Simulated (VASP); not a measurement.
# Ti3InC (Pm-3m) in VASP: a series of runs, part 2 of 2

VASP 6.6.1. Earlier steps stand in the parts before.

**4. Single point, r2SCAN**

This run uses another cell than the first one, of 16.41 Å³/atom.

The input, POSCAR:

```
Ti3InC
1.0
    4.3456245405      0.0000000000      0.0000000000
    0.0000000000      4.3456245405      0.0000000000
    0.0000000000      0.0000000000      4.3456245405
Ti In C
3 1 1
Direct
    0.5000000000      0.5000000000      0.0000000000
    0.5000000000      0.0000000000      0.5000000000
    0.0000000000      0.5000000000      0.5000000000
    0.0000000000      0.0000000000      0.0000000000
    0.5000000000      0.5000000000      0.5000000000
```

The input, INCAR.step1:

```
SYSTEM = Ti3InC
ALGO = Normal
EDIFF = 1E-4
ENCUT = 520
GGA = PE
ISMEAR = 1
LASPH = .True.
LCHARG = .False.
LREAL = .False.
LWAVE = .True.
NBANDS = 34
NELM = 80
PREC = Accurate
SIGMA = 0.05
```

The input, INCAR.step2:

```
SYSTEM = Ti3InC
ALGO = Normal
EDIFF = 1E-6
ENCUT = 520
ISIF = 2
ISMEAR = 1
ISTART = 1
LASPH = .True.
LCHARG = .False.
LMIXTAU = .True.
LREAL = .False.
LWAVE = .False.
METAGGA = R2SCAN
NBANDS = 34
NELM = 80
PREC = Accurate
SIGMA = 0.05
```

The input, KPOINTS:

```
k-points
0
Gamma
  6 6 6
  0 0 0
```

Potentials or basis: VASP PAW PBE potentials, release 64 (Ti_sv, In_d, C).

The run is started by

```console
$ cat potpaw_PBE.64/Ti_sv/POTCAR potpaw_PBE.64/In_d/POTCAR potpaw_PBE.64/C/POTCAR > POTCAR
$ cp INCAR.step1 INCAR
$ mpirun -np 1 vasp_std > vasp.out
$ cp INCAR.step2 INCAR
$ mpirun -np 1 vasp_std > vasp.out
```

OUTCAR:

```text
SYSTEM = Ti3InC
   EDIFF = 1E-6
   ENCUT = 520
   ISIF = 2
   ISMEAR = 1
   ISTART = 1
   LASPH = .True.
   LREAL = .False.
   METAGGA = R2SCAN
   NELM = 80
   PREC = Accurate

 ion  position               nearest neighbor table
   1  0.500  0.500  0.000-   5 2.17   5 2.17   4 3.07   4 3.07   4 3.07   4 3.07
   2  0.500  0.000  0.500-   5 2.17   5 2.17   4 3.07   4 3.07   4 3.07   4 3.07
   3  0.000  0.500  0.500-   5 2.17   5 2.17   4 3.07   4 3.07   4 3.07   4 3.07
   4  0.000  0.000  0.000-   1 3.07   2 3.07   3 3.07   2 3.07   3 3.07   1 3.07   3 3.07   3 3.07
                             1 3.07   2 3.07   2 3.07   1 3.07
   5  0.500  0.500  0.500-   1 2.17   2 2.17   3 2.17   1 2.17   2 2.17   3 2.17

  LATTYP: Found a simple cubic cell.
 ALAT       =     4.3456245405

  Lattice vectors:

 A1 = (   4.3456245405,   0.0000000000,   0.0000000000)
 A2 = (   0.0000000000,   4.3456245405,   0.0000000000)
 A3 = (   0.0000000000,   0.0000000000,   4.3456245405)

Analysis of symmetry for initial positions (statically):
=====================================================================
 Subroutine PRICEL returns:
 Original cell was already a primitive cell.

 Routine SETGRP: Setting up the symmetry group for a
 simple cubic supercell.

 Subroutine GETGRP returns: Found 48 space group operations
 (whereof 48 operations were pure point group operations)
 out of a pool of 48 trial point group operations.

The static configuration has the point symmetry O_h .

Analysis of symmetry for dynamics (positions and initial velocities):
=====================================================================
 Subroutine PRICEL returns:
 Original cell was already a primitive cell.

 Routine SETGRP: Setting up the symmetry group for a
 simple cubic supercell.
[... 122 lines left out ...]
   EFERMI_NEDOS =   21; number of points for ismear=-14 and -15
   IALGO  =     38    algorithm
   IMIX   =      4    mixing-type and parameters
     AMIX     =   0.40;   BMIX     =  1.00
     AMIX_MAG =   1.60;   BMIX_MAG =  1.00
  volume/ion in A,a.u.               =      16.41       110.76
  Fermi-wavevector in a.u.,A,eV,Ry     =   1.415081  2.674115 27.245038  2.002454
  Thomas-Fermi vector in A             =   2.536556
   LORBIT       =      0    0 simple, 1 ext, 2 COOP (PROOUT), +10 PAW based schemes
   METAGGA = R2SCAN    functional components
   LHFCALC =     F    Hartree Fock is set to
   AEXX    =    0.0000 exact exchange contribution
   IVDW    =     0    specifies the selected vdW correction
   LEPSILON=     F    determine dielectric tensor
   LRPA    =     F    only Hartree local field effects (RPA)
 non-spin polarized calculation
 Methfessel and Paxton  Order N= 1 SIGMA  =   0.05
  energy-cutoff  :      520.00
  volume of cell :       82.06
 maximum number of plane-waves:      2272
   NGX = 17   NGY = 17   NGZ = 17

 number of electron      53.0000013 magnetization

 Free energy of the ion-electron system (eV)
  ---------------------------------------------------
  ext. energy  EPLUGINS =         0.00000000
  ---------------------------------------------------
  free energy    TOTEN  =       -74.41093250 eV

  energy without entropy =      -74.41031787  energy(sigma->0) =      -74.41072763

 E-fermi :   8.5835     XC(G=0): -12.3011

 val. band max:        8.5602784734   @ k =   0.5000   0.3333   0.1667
 cond. band min:       8.5959527623   @ k =   0.3333   0.3333   0.3333
 fundamental gap:      0.0356742889
 Fermi energy:         8.5834924339

 k-point     1 :       0.0000    0.0000    0.0000
  band No.  band energies     occupation
      1     -51.1095      2.00000
      2     -51.0415      2.00000
      3     -51.0415      2.00000
      4     -26.4314      2.00000
      5     -26.4314      2.00000
      6     -26.4314      2.00000
[... 729 lines left out ...]
     33      10.2547      0.00000
     34      11.2692      0.00000

------------------------ aborting loop because EDIFF is reached ----------------------------------------

  FORCE on cell =-STRESS in cart. coord.  units (eV):
  Direction    XX          YY          ZZ          XY          YZ          ZX
  --------------------------------------------------------------------------------------
  -------------------------------------------------------------------------------------
  Total       -5.2158129     -5.2158129     -5.2158129      0.0000000      0.0000000      0.0000000
  in kB     -101.8300570   -101.8300570   -101.8300570      0.0000000      0.0000000      0.0000000
  external PRESSURE =    -101.8300570 kB  Pullay stress =       0.0000000 kB

 VOLUME and BASIS-vectors are now :
 -----------------------------------------------------------------------------
  energy-cutoff  :      520.00
  volume of cell :       82.06
      direct lattice vectors                 reciprocal lattice vectors
     4.345624541  0.000000000  0.000000000     0.230116521  0.000000000  0.000000000
     0.000000000  4.345624541  0.000000000     0.000000000  0.230116521  0.000000000
     0.000000000  0.000000000  4.345624541     0.000000000  0.000000000  0.230116521

 POSITION                                       TOTAL-FORCE (eV/Angst)
 -----------------------------------------------------------------------------------
      2.17281      2.17281      0.00000         0.000000      0.000000      0.000000
      2.17281      0.00000      2.17281         0.000000      0.000000      0.000000
      0.00000      2.17281      2.17281         0.000000      0.000000      0.000000
      0.00000      0.00000      0.00000         0.000000      0.000000      0.000000
      2.17281      2.17281      2.17281         0.000000      0.000000      0.000000
 -----------------------------------------------------------------------------------
    total drift:                                0.000000     -0.000000     -0.000000

  FREE ENERGIE OF THE ION-ELECTRON SYSTEM (eV)
  ---------------------------------------------------
  free  energy   TOTEN  =       -74.4109325042 eV

  energy  without entropy=      -74.4103178736  energy(sigma->0) =      -74.41072763
```

OUTCAR.step1:

```text
SYSTEM = Ti3InC
   EDIFF = 1E-4
   ENCUT = 520
   GGA = PE
   ISMEAR = 1
[... 966 lines left out ...]
      2.17281      0.00000      2.17281         0.000000      0.000000      0.000000
      0.00000      2.17281      2.17281         0.000000      0.000000      0.000000
      0.00000      0.00000      0.00000         0.000000      0.000000      0.000000
      2.17281      2.17281      2.17281         0.000000      0.000000      0.000000
 -----------------------------------------------------------------------------------
    total drift:                                0.000000     -0.000000     -0.000000

  FREE ENERGIE OF THE ION-ELECTRON SYSTEM (eV)
  ---------------------------------------------------
  free  energy   TOTEN  =       -37.9078258637 eV

  energy  without entropy=      -37.9066238836  energy(sigma->0) =      -37.90742520
```

OSZICAR.step1:

```text
N       E                     dE             d eps       ncg     rms          rms(c)
DAV:   1     0.658125607965E+03    0.65813E+03   -0.26142E+04  1368   0.199E+03
DAV:   2     0.450306979647E+02   -0.61309E+03   -0.60165E+03  1368   0.566E+02
DAV:   3    -0.377860428838E+02   -0.82817E+02   -0.81302E+02  2052   0.190E+02
DAV:   4    -0.468998113467E+02   -0.91138E+01   -0.90383E+01  2168   0.551E+01
DAV:   5    -0.475285976931E+02   -0.62879E+00   -0.62809E+00  2016   0.124E+01    0.213E+01
DAV:   6    -0.381139622351E+02    0.94146E+01   -0.72518E+01  1874   0.511E+01    0.643E+00
DAV:   7    -0.379457211097E+02    0.16824E+00   -0.61564E+00  1936   0.142E+01    0.363E+00
DAV:   8    -0.379174738422E+02    0.28247E-01   -0.51456E-01  2066   0.349E+00    0.171E+00
DAV:   9    -0.379104167557E+02    0.70571E-02   -0.14899E-01  2034   0.184E+00    0.771E-01
DAV:  10    -0.379073203068E+02    0.30964E-02   -0.39567E-02  1910   0.115E+00    0.200E-01
DAV:  11    -0.379078276605E+02   -0.50735E-03   -0.24211E-03  1882   0.321E-01    0.682E-02
DAV:  12    -0.379078258637E+02    0.17968E-05   -0.12581E-04  1080   0.802E-02
   1 F= -.37907826E+02 E0= -.37907425E+02  d E =-.120198E-02
```

Run time: 77 s. Hardware: 1 thread of Intel Xeon 6975P-C (Granite Rapids), shared host; peak memory 0.22 GiB.

Results:

```yaml
Free_energy: -74.4109 eV
Pressure: -10.2 GPa
Band_gap_on_the_k_mesh: zero (an odd number of electrons rules out a gap without spin polarisation)
```

Levels at points of the mesh, in eV from the Fermi level:
```csv
k point,band 23,band 24,band 25,band 26,band 27,band 28,band 29,band 30,band 31,band 32
"(0.00, 0.00, 0.00)",-1.48,-1.48,-1.27,-1.27,-1.27,1.30,1.30,1.30,1.87,1.87
"(0.50, 0.00, 0.00)",-2.78,-1.62,-1.62,-0.98,-0.40,0.45,0.82,1.25,1.25,1.45
"(0.50, 0.50, 0.00)",-2.42,-2.42,-1.64,0.15,0.15,0.30,0.30,1.09,1.09,1.66
"(0.50, 0.50, 0.50)",-2.00,-2.00,-2.00,0.26,0.26,0.26,0.34,0.34,0.34,1.67
```

Caveat: the cell stands under tension; the PAW data sets were made with another functional, which shifts forces and pressure a little; spin-orbit coupling is left out, which moves the levels of the heavy elements.

**5. Single point, r2SCAN**

This run uses another cell than the first one, of 17.02 Å³/atom.

Changes to POSCAR since step 4:

```diff
@@ -2,5 +2,5 @@
 1.0
-    4.3456245405      0.0000000000      0.0000000000
-    0.0000000000      4.3456245405      0.0000000000
-    0.0000000000      0.0000000000      4.3456245405
+    4.3986251852      0.0000000000      0.0000000000
+    0.0000000000      4.3986251852      0.0000000000
+    0.0000000000      0.0000000000      4.3986251852
 Ti In C
```

The input, INCAR.step1:

```
SYSTEM = Ti3InC
PREC = Accurate
ENCUT = 520
ISMEAR = 1
SIGMA = 0.05
LREAL = .FALSE.
LASPH = .TRUE.
NELM = 60
NBANDS = 34
GGA = PE
ALGO = Normal
EDIFF = 1E-4
LWAVE = .TRUE.
LCHARG = .FALSE.
```

The input, INCAR.step2:

```
SYSTEM = Ti3InC
PREC = Accurate
ENCUT = 520
EDIFF = 1E-6
ISMEAR = 1
SIGMA = 0.05
LREAL = .FALSE.
LASPH = .TRUE.
NELM = 60
ALGO = Normal
ISIF = 2
LWAVE = .FALSE.
LCHARG = .TRUE.
METAGGA = R2SCAN
LMIXTAU = .TRUE.
LELF = .TRUE.
LVHAR = .TRUE.
NBANDS = 34
ISTART = 1
```

The input, KPOINTS:

```
Automatic mesh
0
G
  6 6 6
  0 0 0
```

The run is started by

```console
$ cat potpaw_PBE.64/Ti_sv/POTCAR potpaw_PBE.64/In_d/POTCAR potpaw_PBE.64/C/POTCAR > POTCAR
$ cp INCAR.step1 INCAR
$ mpirun -np 1 vasp_std > vasp.out
$ cp INCAR.step2 INCAR
$ mpirun -np 1 vasp_std > vasp.out
```

Run time: 2.3 min. Hardware: 1 thread of Intel Xeon 6975P-C (Granite Rapids), shared host; peak memory 0.24 GiB.

It converged, with:

```
Free energy            : -74.1818 eV
Pressure               : -13.9 GPa
Band gap on the k mesh : zero (an odd number of electrons rules out a gap without spin polarisation)
```

Levels at points of the mesh, in eV from the Fermi level:
```tsv
k point	band 24	band 25	band 26	band 27	band 28	band 29	band 30	band 31
(0.00, 0.00, 0.00)	-1.43	-1.21	-1.21	-1.21	1.23	1.23	1.23	1.78
(0.50, 0.00, 0.00)	-1.56	-1.56	-0.92	-0.39	0.42	0.77	1.19	1.19
(0.50, 0.50, 0.00)	-2.33	-1.57	0.14	0.14	0.28	0.28	1.01	1.03
(0.50, 0.50, 0.50)	-1.97	-1.97	0.23	0.23	0.23	0.32	0.32	0.32
```

Caveat: the cell stands under tension; the PAW data sets were made with another functional, which shifts forces and pressure a little; spin-orbit coupling is left out, which moves the levels of the heavy elements.

**6. Overview**

| cell | gap on the mesh (eV) | pressure (GPa) |
| --- | --- | --- |
| a = 4.236 Å, 5 atoms | none | 0.1 |
| a = 4.291 Å, 5 atoms | none | -5.6 |
| a = 4.346 Å, 5 atoms | none | -10.2 |
| a = 4.399 Å, 5 atoms | none | -13.9 |

Alike in all rows: task single point; level r2SCAN; potentials or basis VASP PAW PBE potentials, release 64 (Ti_sv, In_d, C); no spin polarisation; k mesh 6 × 6 × 6; cutoff (eV) 520; smearing methfessel-paxton 0.05 eV.

Caveats: the PAW data sets were made with another functional, which shifts forces and pressure a little; spin-orbit coupling is left out, which moves the levels of the heavy elements; the cell stands under tension (at least some runs).

Absolute energies hang on the potentials; compare differences alone.
